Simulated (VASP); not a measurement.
# TiRh3 (Pm-3m) in VASP: notebook

TiRh3 is run at these levels: r2SCAN; tasks: relaxation of the atoms.

Everything below comes from runs of VASP 6.6.1. Logs are shortened: lines on timing, memory, paths and dates and some standing lists are left out, and cuts for length are marked.

## Step 1: The cell of the first run

It takes space group Pm-3m (No. 221, cubic). Conventional cell: a = 3.847 Å, b = 3.847 Å, c = 3.847 Å, α = 90.00°, β = 90.00°, γ = 90.00°. Ti (site symmetry m-3m) has 12 Rh at 2.72 Å within 3.6 Å. Rh (site symmetry 4/mmm) has 4 Ti at 2.72 Å and 8 Rh at 2.72 Å within 3.6 Å.

## Step 2: Relaxation of the atoms, r2SCAN

Contents of POSCAR:

```
TiRh3
1.0
    3.8468577200      0.0000000000      0.0000000000
    0.0000000000      3.8468577200      0.0000000000
    0.0000000000      0.0000000000      3.8468577200
Ti Rh
1 3
Direct
    0.0000000000      0.0000000000      0.0000000000
    0.0000000000      0.5000000000      0.5000000000
    0.5000000000      0.0000000000      0.5000000000
    0.5000000000      0.5000000000      0.0000000000
```

Contents of INCAR.step1:

```
SYSTEM = TiRh3
ALGO = Normal ; EDIFF = 1E-4
ENCUT = 520 ; GGA = PE
ISMEAR = -1 ; LASPH = .TRUE.
LCHARG = .FALSE. ; LREAL = .FALSE.
LWAVE = .TRUE. ; NELM = 60
PREC = Accurate ; SIGMA = 0.1
```

Contents of INCAR.step2:

```
SYSTEM = TiRh3
ALGO = Normal ; EDIFF = 1E-6
EDIFFG = -0.01 ; ENCUT = 520
IBRION = 2 ; ISIF = 2
ISMEAR = -1 ; ISTART = 1
LASPH = .TRUE. ; LCHARG = .FALSE.
LMIXTAU = .TRUE. ; LREAL = .FALSE.
LWAVE = .FALSE. ; METAGGA = R2SCAN
NELM = 60 ; NSW = 50
PREC = Accurate ; SIGMA = 0.1
```

Contents of KPOINTS:

```
k-points
0
G
  9 9 9
  0 0 0
```

Potentials or basis: VASP PAW PBE potentials, release 64 (Ti_sv, Rh_pv).

Command:

```
$ cat potpaw_PBE.64/Ti_sv/POTCAR potpaw_PBE.64/Rh_pv/POTCAR > POTCAR
$ cp INCAR.step1 INCAR
$ mpirun -np 1 vasp_std > vasp.out
$ cp INCAR.step2 INCAR
$ mpirun -np 1 vasp_std > vasp.out
```

OUTCAR:

```text
SYSTEM = TiRh3
   EDIFF = 1E-6
   EDIFFG = -0.01
   ENCUT = 520
   IBRION = 2
   ISIF = 2
   ISMEAR = -1
   ISTART = 1
   LASPH = .TRUE.
   LREAL = .FALSE.
   METAGGA = R2SCAN
   NELM = 60
   NSW = 50
   PREC = Accurate

 ion  position               nearest neighbor table
   1  0.000  0.000  0.000-   2 2.72   3 2.72   4 2.72   2 2.72   3 2.72   2 2.72   4 2.72   2 2.72
                             3 2.72   4 2.72   3 2.72   4 2.72
   2  0.000  0.500  0.500-   1 2.72   3 2.72   4 2.72   1 2.72   4 2.72   1 2.72   3 2.72   1 2.72
                             3 2.72   4 2.72   4 2.72   3 2.72
   3  0.500  0.000  0.500-   1 2.72   2 2.72   4 2.72   1 2.72   4 2.72   2 2.72   4 2.72   4 2.72
                             1 2.72   2 2.72   1 2.72   2 2.72
   4  0.500  0.500  0.000-   1 2.72   2 2.72   3 2.72   2 2.72   3 2.72   1 2.72   3 2.72   3 2.72
                             1 2.72   2 2.72   2 2.72   1 2.72

  LATTYP: Found a simple cubic cell.
 ALAT       =     3.8468577200

  Lattice vectors:

 A1 = (   3.8468577200,   0.0000000000,   0.0000000000)
 A2 = (   0.0000000000,   3.8468577200,   0.0000000000)
 A3 = (   0.0000000000,   0.0000000000,   3.8468577200)

Analysis of symmetry for initial positions (statically):
=====================================================================
 Subroutine PRICEL returns:
 Original cell was already a primitive cell.

 Routine SETGRP: Setting up the symmetry group for a
 simple cubic supercell.

 Subroutine GETGRP returns: Found 48 space group operations
 (whereof 48 operations were pure point group operations)
 out of a pool of 48 trial point group operations.

The static configuration has the point symmetry O_h .

Analysis of symmetry for dynamics (positions and initial velocities):
=====================================================================
 Subroutine PRICEL returns:
 Original cell was already a primitive cell.

 Routine SETGRP: Setting up the symmetry group for a
 simple cubic supercell.

 Subroutine GETGRP returns: Found 48 space group operations
 (whereof 48 operations were pure point group operations)
 out of a pool of 48 trial point group operations.

The dynamic configuration has the point symmetry O_h .

 Subroutine INISYM returns: Found 48 space group operations
 (whereof 48 operations are pure point group operations),
 and found     1 'primitive' translations

----------------------------------------------------------------------------------------

                                     Primitive cell

  volume of cell :      56.9270

[... 95 lines left out ...]
   NSW    =     50    number of steps for IOM
   IBRION =      2    ionic relax: 0-MD 1-quasi-New 2-CG
   NFREE  =      1    steps in history (QN), initial steepest desc. (CG)
   ISIF   =      2    stress and relaxation
   ISYM   =      2    0-nonsym 1-usesym 2-fastsym
   POTIM  = 0.5000    time-step for ionic-motion
   TEBEG  =    0.0;   TEEND  =   0.0 temperature during run
   PSTRESS=    0.0 pullay stress
   NELECT =      57.0000    total number of electrons
   NUPDOWN=      -1.0000    fix difference up-down
   EMIN   =  10.00;   EMAX   =-10.00  energy-range for DOS
   EFERMI =   0.00;   METHOD = LEGACY
   ISMEAR =    -1;   SIGMA  =   0.10  broadening in eV -4-tet -1-fermi 0-gaus
   EFERMI_NEDOS =   21; number of points for ismear=-14 and -15
   IALGO  =     38    algorithm
   IMIX   =      4    mixing-type and parameters
     AMIX     =   0.40;   BMIX     =  1.00
     AMIX_MAG =   1.60;   BMIX_MAG =  1.00
  volume/ion in A,a.u.               =      14.23        96.04
  Fermi-wavevector in a.u.,A,eV,Ry     =   1.637798  3.094989 36.496025  2.682382
  Thomas-Fermi vector in A             =   2.728878
   LORBIT       =      0    0 simple, 1 ext, 2 COOP (PROOUT), +10 PAW based schemes
   METAGGA = R2SCAN    functional components
   LHFCALC =     F    Hartree Fock is set to
   AEXX    =    0.0000 exact exchange contribution
   IVDW    =     0    specifies the selected vdW correction
   LEPSILON=     F    determine dielectric tensor
   LRPA    =     F    only Hartree local field effects (RPA)
 conjugate gradient relaxation of ions
 non-spin polarized calculation
  energy-cutoff  :      520.00
  volume of cell :       56.93
 maximum number of plane-waves:      1551
 NGX is ok and might be reduce to    30
   NGX = 15   NGY = 15   NGZ = 15

 number of electron      57.0000041 magnetization

 Free energy of the ion-electron system (eV)
  ---------------------------------------------------
  ext. energy  EPLUGINS =         0.00000000
  ---------------------------------------------------
  free energy    TOTEN  =       -88.10512208 eV

  energy without entropy =      -87.99185936  energy(sigma->0) =      -88.04849072

 E-fermi :  10.8601     XC(G=0): -14.6111

 val. band max:       10.8370047132   @ k =   0.2222   0.2222   0.0000
 cond. band min:      10.8674329802   @ k =   0.3333   0.1111   0.1111
 fundamental gap:      0.0304282670
 Fermi energy:        10.8600931867

 k-point     1 :       0.0000    0.0000    0.0000
  band No.  band energies     occupation
      1     -48.6303      2.00000
      2     -37.0951      2.00000
      3     -37.0951      2.00000
      4     -37.0951      2.00000
      5     -36.8075      2.00000
      6     -36.8075      2.00000
[... 877 lines left out ...]
     33      13.0039      0.00000
     34      13.1572      0.00000

 [... further k-points ...]

------------------------ aborting loop because EDIFF is reached ----------------------------------------

  FORCE on cell =-STRESS in cart. coord.  units (eV):
  Direction    XX          YY          ZZ          XY          YZ          ZX
  --------------------------------------------------------------------------------------
  -------------------------------------------------------------------------------------
  Total       -1.3336466     -1.3336466     -1.3336466      0.0000000     -0.0000000      0.0000000
  in kB      -37.5347019    -37.5347019    -37.5347019      0.0000000     -0.0000000      0.0000000
  external PRESSURE =     -37.5347019 kB  Pullay stress =       0.0000000 kB

 VOLUME and BASIS-vectors are now :
 -----------------------------------------------------------------------------
  energy-cutoff  :      520.00
  volume of cell :       56.93
      direct lattice vectors                 reciprocal lattice vectors
     3.846857720  0.000000000  0.000000000     0.259952427  0.000000000  0.000000000
     0.000000000  3.846857720  0.000000000     0.000000000  0.259952427  0.000000000
     0.000000000  0.000000000  3.846857720     0.000000000  0.000000000  0.259952427

 POSITION                                       TOTAL-FORCE (eV/Angst)
 -----------------------------------------------------------------------------------
      0.00000      0.00000      0.00000         0.000000      0.000000      0.000000
      0.00000      1.92343      1.92343         0.000000      0.000000      0.000000
      1.92343      0.00000      1.92343         0.000000      0.000000      0.000000
      1.92343      1.92343      0.00000         0.000000      0.000000      0.000000
 -----------------------------------------------------------------------------------
    total drift:                                0.000000      0.000000     -0.000000

  FREE ENERGIE OF THE ION-ELECTRON SYSTEM (eV)
  ---------------------------------------------------
  free  energy   TOTEN  =       -88.1051220820 eV

  energy  without entropy=      -87.9918593611  energy(sigma->0) =      -88.04849072

 reached required accuracy - stopping structural energy minimisation
```

Run time: 7.8 min. Hardware: 1 thread of AMD EPYC 7R13, shared host; peak memory 0.17 GiB.

What came out:

| Property | Result |
| --- | --- |
| Free energy | -88.1051 eV |
| Pressure after relaxing | -3.8 GPa |

Final structure:
```
CELL_PARAMETERS angstrom
3.84686 0.00000 0.00000
0.00000 3.84686 0.00000
0.00000 0.00000 3.84686
ATOMIC_POSITIONS crystal
Ti 0.00000 0.00000 0.00000
Rh 0.00000 0.50000 0.50000
Rh 0.50000 0.00000 0.50000
Rh 0.50000 0.50000 0.00000
```

Levels at points of the mesh, in eV from the Fermi level:
```
           k point  band 25  band 26  band 27  band 28  band 29  band 30  band 31  band 32  band 33  band 34
(0.00, 0.00, 0.00)    -0.32     0.79     1.31     1.31     1.31     2.68     2.68     3.28     3.28     3.28
```

Caveat: the relaxation stopped at its first step, so nothing moved; the PAW data sets were made with another functional, which shifts forces and pressure a little.

## Step 3: Relaxation of the atoms, r2SCAN

This run uses another cell than the first one, of 14.79 Å³/atom, 1.039 times its volume.

Contents of POSCAR:

```
TiRh3
1.0
    3.8965000700      0.0000000000      0.0000000000
    0.0000000000      3.8965000700      0.0000000000
    0.0000000000      0.0000000000      3.8965000700
Ti Rh
1 3
Direct
    0.0000000000      0.0000000000      0.0000000000
    0.0000000000      0.5000000000      0.5000000000
    0.5000000000      0.0000000000      0.5000000000
    0.5000000000      0.5000000000      0.0000000000
```

Contents of INCAR.step1:

```
PREC = Accurate
ENCUT = 520
ISMEAR = -1
SIGMA = 0.1
LREAL = F
LASPH = T
NELM = 80
GGA = PE
ALGO = Normal
EDIFF = 1E-4
LWAVE = T
LCHARG = F
```

Contents of INCAR.step2:

```
PREC = Accurate
ENCUT = 520
EDIFF = 1E-6
ISMEAR = -1
SIGMA = 0.1
LREAL = F
LASPH = T
NELM = 80
ALGO = Normal
ISIF = 2
LWAVE = F
LCHARG = F
METAGGA = R2SCAN
LMIXTAU = T
IBRION = 2
NSW = 50
EDIFFG = -0.01
ISTART = 1
```

Contents of KPOINTS:

```
Automatic mesh
0
Gamma
  9 9 9
```

Potentials or basis: VASP PAW PBE potentials, release 64 (Ti_sv, Rh_pv).

Command:

```
$ cat potpaw_PBE.64/Ti_sv/POTCAR potpaw_PBE.64/Rh_pv/POTCAR > POTCAR
$ cp INCAR.step1 INCAR
$ mpirun -np 1 vasp_std > vasp.out
$ cp INCAR.step2 INCAR
$ mpirun -np 1 vasp_std > vasp.out
```

OUTCAR:

```text
PREC = Accurate
   ENCUT = 520
   EDIFF = 1E-6
   ISMEAR = -1
   LREAL = F
   LASPH = T
   NELM = 80
   ISIF = 2
   METAGGA = R2SCAN
   IBRION = 2
   NSW = 50
   EDIFFG = -0.01
   ISTART = 1

 ion  position               nearest neighbor table
   1  0.000  0.000  0.000-   2 2.76   3 2.76   4 2.76   2 2.76   3 2.76   2 2.76   4 2.76   2 2.76
                             3 2.76   4 2.76   3 2.76   4 2.76
   2  0.000  0.500  0.500-   1 2.76   3 2.76   4 2.76   1 2.76   4 2.76   1 2.76   3 2.76   1 2.76
                             3 2.76   4 2.76   4 2.76   3 2.76
   3  0.500  0.000  0.500-   1 2.76   2 2.76   4 2.76   1 2.76   4 2.76   2 2.76   4 2.76   4 2.76
                             1 2.76   2 2.76   1 2.76   2 2.76
   4  0.500  0.500  0.000-   1 2.76   2 2.76   3 2.76   2 2.76   3 2.76   1 2.76   3 2.76   3 2.76
                             1 2.76   2 2.76   2 2.76   1 2.76

  LATTYP: Found a simple cubic cell.
 ALAT       =     3.8965000700

  Lattice vectors:

 A1 = (   3.8965000700,   0.0000000000,   0.0000000000)
 A2 = (   0.0000000000,   3.8965000700,   0.0000000000)
 A3 = (   0.0000000000,   0.0000000000,   3.8965000700)

Analysis of symmetry for initial positions (statically):
=====================================================================
 Subroutine PRICEL returns:
 Original cell was already a primitive cell.

 Routine SETGRP: Setting up the symmetry group for a
 simple cubic supercell.

 Subroutine GETGRP returns: Found 48 space group operations
 (whereof 48 operations were pure point group operations)
 out of a pool of 48 trial point group operations.

The static configuration has the point symmetry O_h .

Analysis of symmetry for dynamics (positions and initial velocities):
=====================================================================
 Subroutine PRICEL returns:
 Original cell was already a primitive cell.

 Routine SETGRP: Setting up the symmetry group for a
 simple cubic supercell.

 Subroutine GETGRP returns: Found 48 space group operations
 (whereof 48 operations were pure point group operations)
 out of a pool of 48 trial point group operations.

The dynamic configuration has the point symmetry O_h .

 Subroutine INISYM returns: Found 48 space group operations
 (whereof 48 operations are pure point group operations),
 and found     1 'primitive' translations

----------------------------------------------------------------------------------------

                                     Primitive cell

  volume of cell :      59.1594

  direct lattice vectors                    reciprocal lattice vectors
     3.896500070  0.000000000  0.000000000     0.256640570  0.000000000  0.000000000
     0.000000000  3.896500070  0.000000000     0.000000000  0.256640570  0.000000000
     0.000000000  0.000000000  3.896500070     0.000000000  0.000000000  0.256640570

  length of vectors
     3.896500070  3.896500070  3.896500070     0.256640570  0.256640570  0.256640570

  position of ions in fractional coordinates (direct lattice)
     0.000000000  0.000000000  0.000000000
     0.000000000  0.500000000  0.500000000
     0.500000000  0.000000000  0.500000000
     0.500000000  0.500000000  0.000000000

[... 31 lines left out ...]
 Found     35 irreducible k-points:

 Following reciprocal coordinates:
            Coordinates               Weight
  0.000000  0.000000  0.000000      1.000000
  0.111111  0.000000  0.000000      6.000000
  0.222222  0.000000  0.000000      6.000000
  0.333333  0.000000  0.000000      6.000000
  0.444444  0.000000  0.000000      6.000000
  0.111111  0.111111  0.000000     12.000000
[... 16 lines left out ...]
  0.333333  0.333333  0.111111     24.000000
  0.444444  0.333333  0.111111     48.000000
 [... further k-points ...]
   k-points           NKPTS =     35   k-points in BZ     NKDIM =     35   number of bands    NBANDS=     34
   number of dos      NEDOS =    301   number of ions     NIONS =      4
   total plane-waves  NPLWV =  27000
   dimension x,y,z NGX =    30 NGY =   30 NGZ =   30
   dimension x,y,z NGXF=    60 NGYF=   60 NGZF=   60
   ions per type =               1   3
   NGX,Y,Z   is equivalent  to a cutoff of  12.80, 12.80, 12.80 a.u.
   NGXF,Y,Z  is equivalent  to a cutoff of  25.60, 25.60, 25.60 a.u.
 SYSTEM =  unknown system
   PREC   = accura    normal or accurate (medium, high low for compatibility)
   ISTART =      1    job   : 0-new  1-cont  2-samecut
   ICHARG =      0    charge: 1-file 2-atom 10-const
   ISPIN  =      1    spin polarized calculation?
   LNONCOLLINEAR =      F non collinear calculations
   LSORBIT =      F    spin-orbit coupling
   LASPH  =      T    aspherical Exc in radial PAW
   ENCUT  =  520.0 eV  38.22 Ry    6.18 a.u.   7.24  7.24  7.24*2*pi/ulx,y,z
   NELM   =     80;   NELMIN=  2; NELMDL=  0     # of ELM steps
   EDIFF  = 0.1E-05   stopping-criterion for ELM
   LREAL  =      F    real-space projection
   EDIFFG = -.1E-01   stopping-criterion for IOM
   NSW    =     50    number of steps for IOM
   IBRION =      2    ionic relax: 0-MD 1-quasi-New 2-CG
   NFREE  =      1    steps in history (QN), initial steepest desc. (CG)
   ISIF   =      2    stress and relaxation
   ISYM   =      2    0-nonsym 1-usesym 2-fastsym
   POTIM  = 0.5000    time-step for ionic-motion
   TEBEG  =    0.0;   TEEND  =   0.0 temperature during run
   PSTRESS=    0.0 pullay stress
   NELECT =      57.0000    total number of electrons
   NUPDOWN=      -1.0000    fix difference up-down
   EMIN   =  10.00;   EMAX   =-10.00  energy-range for DOS
   EFERMI =   0.00;   METHOD = LEGACY
   ISMEAR =    -1;   SIGMA  =   0.10  broadening in eV -4-tet -1-fermi 0-gaus
   EFERMI_NEDOS =   21; number of points for ismear=-14 and -15
   IALGO  =     38    algorithm
   IMIX   =      4    mixing-type and parameters
     AMIX     =   0.40;   BMIX     =  1.00
     AMIX_MAG =   1.60;   BMIX_MAG =  1.00
  volume/ion in A,a.u.               =      14.79        99.81
  Fermi-wavevector in a.u.,A,eV,Ry     =   1.616932  3.055558 35.572012  2.614469
  Thomas-Fermi vector in A             =   2.711439
   LORBIT       =      0    0 simple, 1 ext, 2 COOP (PROOUT), +10 PAW based schemes
   METAGGA = R2SCAN    functional components
   LHFCALC =     F    Hartree Fock is set to
   AEXX    =    0.0000 exact exchange contribution
   IVDW    =     0    specifies the selected vdW correction
   LEPSILON=     F    determine dielectric tensor
   LRPA    =     F    only Hartree local field effects (RPA)
 conjugate gradient relaxation of ions
 non-spin polarized calculation
  energy-cutoff  :      520.00
  volume of cell :       59.16
 maximum number of plane-waves:      1605
 NGX is ok and might be reduce to    30
   NGX = 15   NGY = 15   NGZ = 15

 number of electron      57.0000018 magnetization

 Free energy of the ion-electron system (eV)
  ---------------------------------------------------
  ext. energy  EPLUGINS =         0.00000000
  ---------------------------------------------------
  free energy    TOTEN  =       -87.99554077 eV

  energy without entropy =      -87.87594396  energy(sigma->0) =      -87.93574237

 E-fermi :  10.2567     XC(G=0): -14.3480

 val. band max:       10.2313934289   @ k =   0.3333   0.3333   0.1111
 cond. band min:      10.2625582425   @ k =   0.3333   0.1111   0.1111
 fundamental gap:      0.0311648136
 Fermi energy:        10.2566959312

 k-point     1 :       0.0000    0.0000    0.0000
  band No.  band energies     occupation
      1     -49.3284      2.00000
      2     -37.5835      2.00000
      3     -37.5835      2.00000
      4     -37.5835      2.00000
      5     -37.3324      2.00000
      6     -37.3324      2.00000
[... 877 lines left out ...]
     33      12.2988      0.00000
     34      12.4343      0.00000

 [... further k-points ...]

------------------------ aborting loop because EDIFF is reached ----------------------------------------

  FORCE on cell =-STRESS in cart. coord.  units (eV):
  Direction    XX          YY          ZZ          XY          YZ          ZX
  --------------------------------------------------------------------------------------
  -------------------------------------------------------------------------------------
  Total       -4.3849970     -4.3849970     -4.3849970     -0.0000000     -0.0000000      0.0000000
  in kB     -118.7560714   -118.7560714   -118.7560714     -0.0000000     -0.0000000      0.0000000
  external PRESSURE =    -118.7560714 kB  Pullay stress =       0.0000000 kB

 VOLUME and BASIS-vectors are now :
 -----------------------------------------------------------------------------
  energy-cutoff  :      520.00
  volume of cell :       59.16
      direct lattice vectors                 reciprocal lattice vectors
     3.896500070  0.000000000  0.000000000     0.256640570  0.000000000  0.000000000
     0.000000000  3.896500070  0.000000000     0.000000000  0.256640570  0.000000000
     0.000000000  0.000000000  3.896500070     0.000000000  0.000000000  0.256640570

 POSITION                                       TOTAL-FORCE (eV/Angst)
 -----------------------------------------------------------------------------------
      0.00000      0.00000      0.00000         0.000000      0.000000      0.000000
      0.00000      1.94825      1.94825         0.000000      0.000000      0.000000
      1.94825      0.00000      1.94825         0.000000      0.000000      0.000000
      1.94825      1.94825      0.00000         0.000000      0.000000      0.000000
 -----------------------------------------------------------------------------------
    total drift:                                0.000000      0.000000     -0.000000

  FREE ENERGIE OF THE ION-ELECTRON SYSTEM (eV)
  ---------------------------------------------------
  free  energy   TOTEN  =       -87.9955407699 eV

  energy  without entropy=      -87.8759439629  energy(sigma->0) =      -87.93574237

 reached required accuracy - stopping structural energy minimisation
```

Run time: 5.9 min. Hardware: 1 thread of Oxide Virtual Turin-like, shared host; peak memory 0.17 GiB.

Results:

| Quantity | Value |
| --- | --- |
| Free energy | -87.9955 eV |
| Pressure after relaxing | -11.9 GPa |

Final structure:
```
CELL_PARAMETERS angstrom
3.89650 0.00000 0.00000
0.00000 3.89650 0.00000
0.00000 0.00000 3.89650
ATOMIC_POSITIONS crystal
Ti 0.00000 0.00000 0.00000
Rh 0.00000 0.50000 0.50000
Rh 0.50000 0.00000 0.50000
Rh 0.50000 0.50000 0.00000
```

Caveat: the relaxation stopped at its first step, so nothing moved; the PAW data sets were made with another functional, which shifts forces and pressure a little.
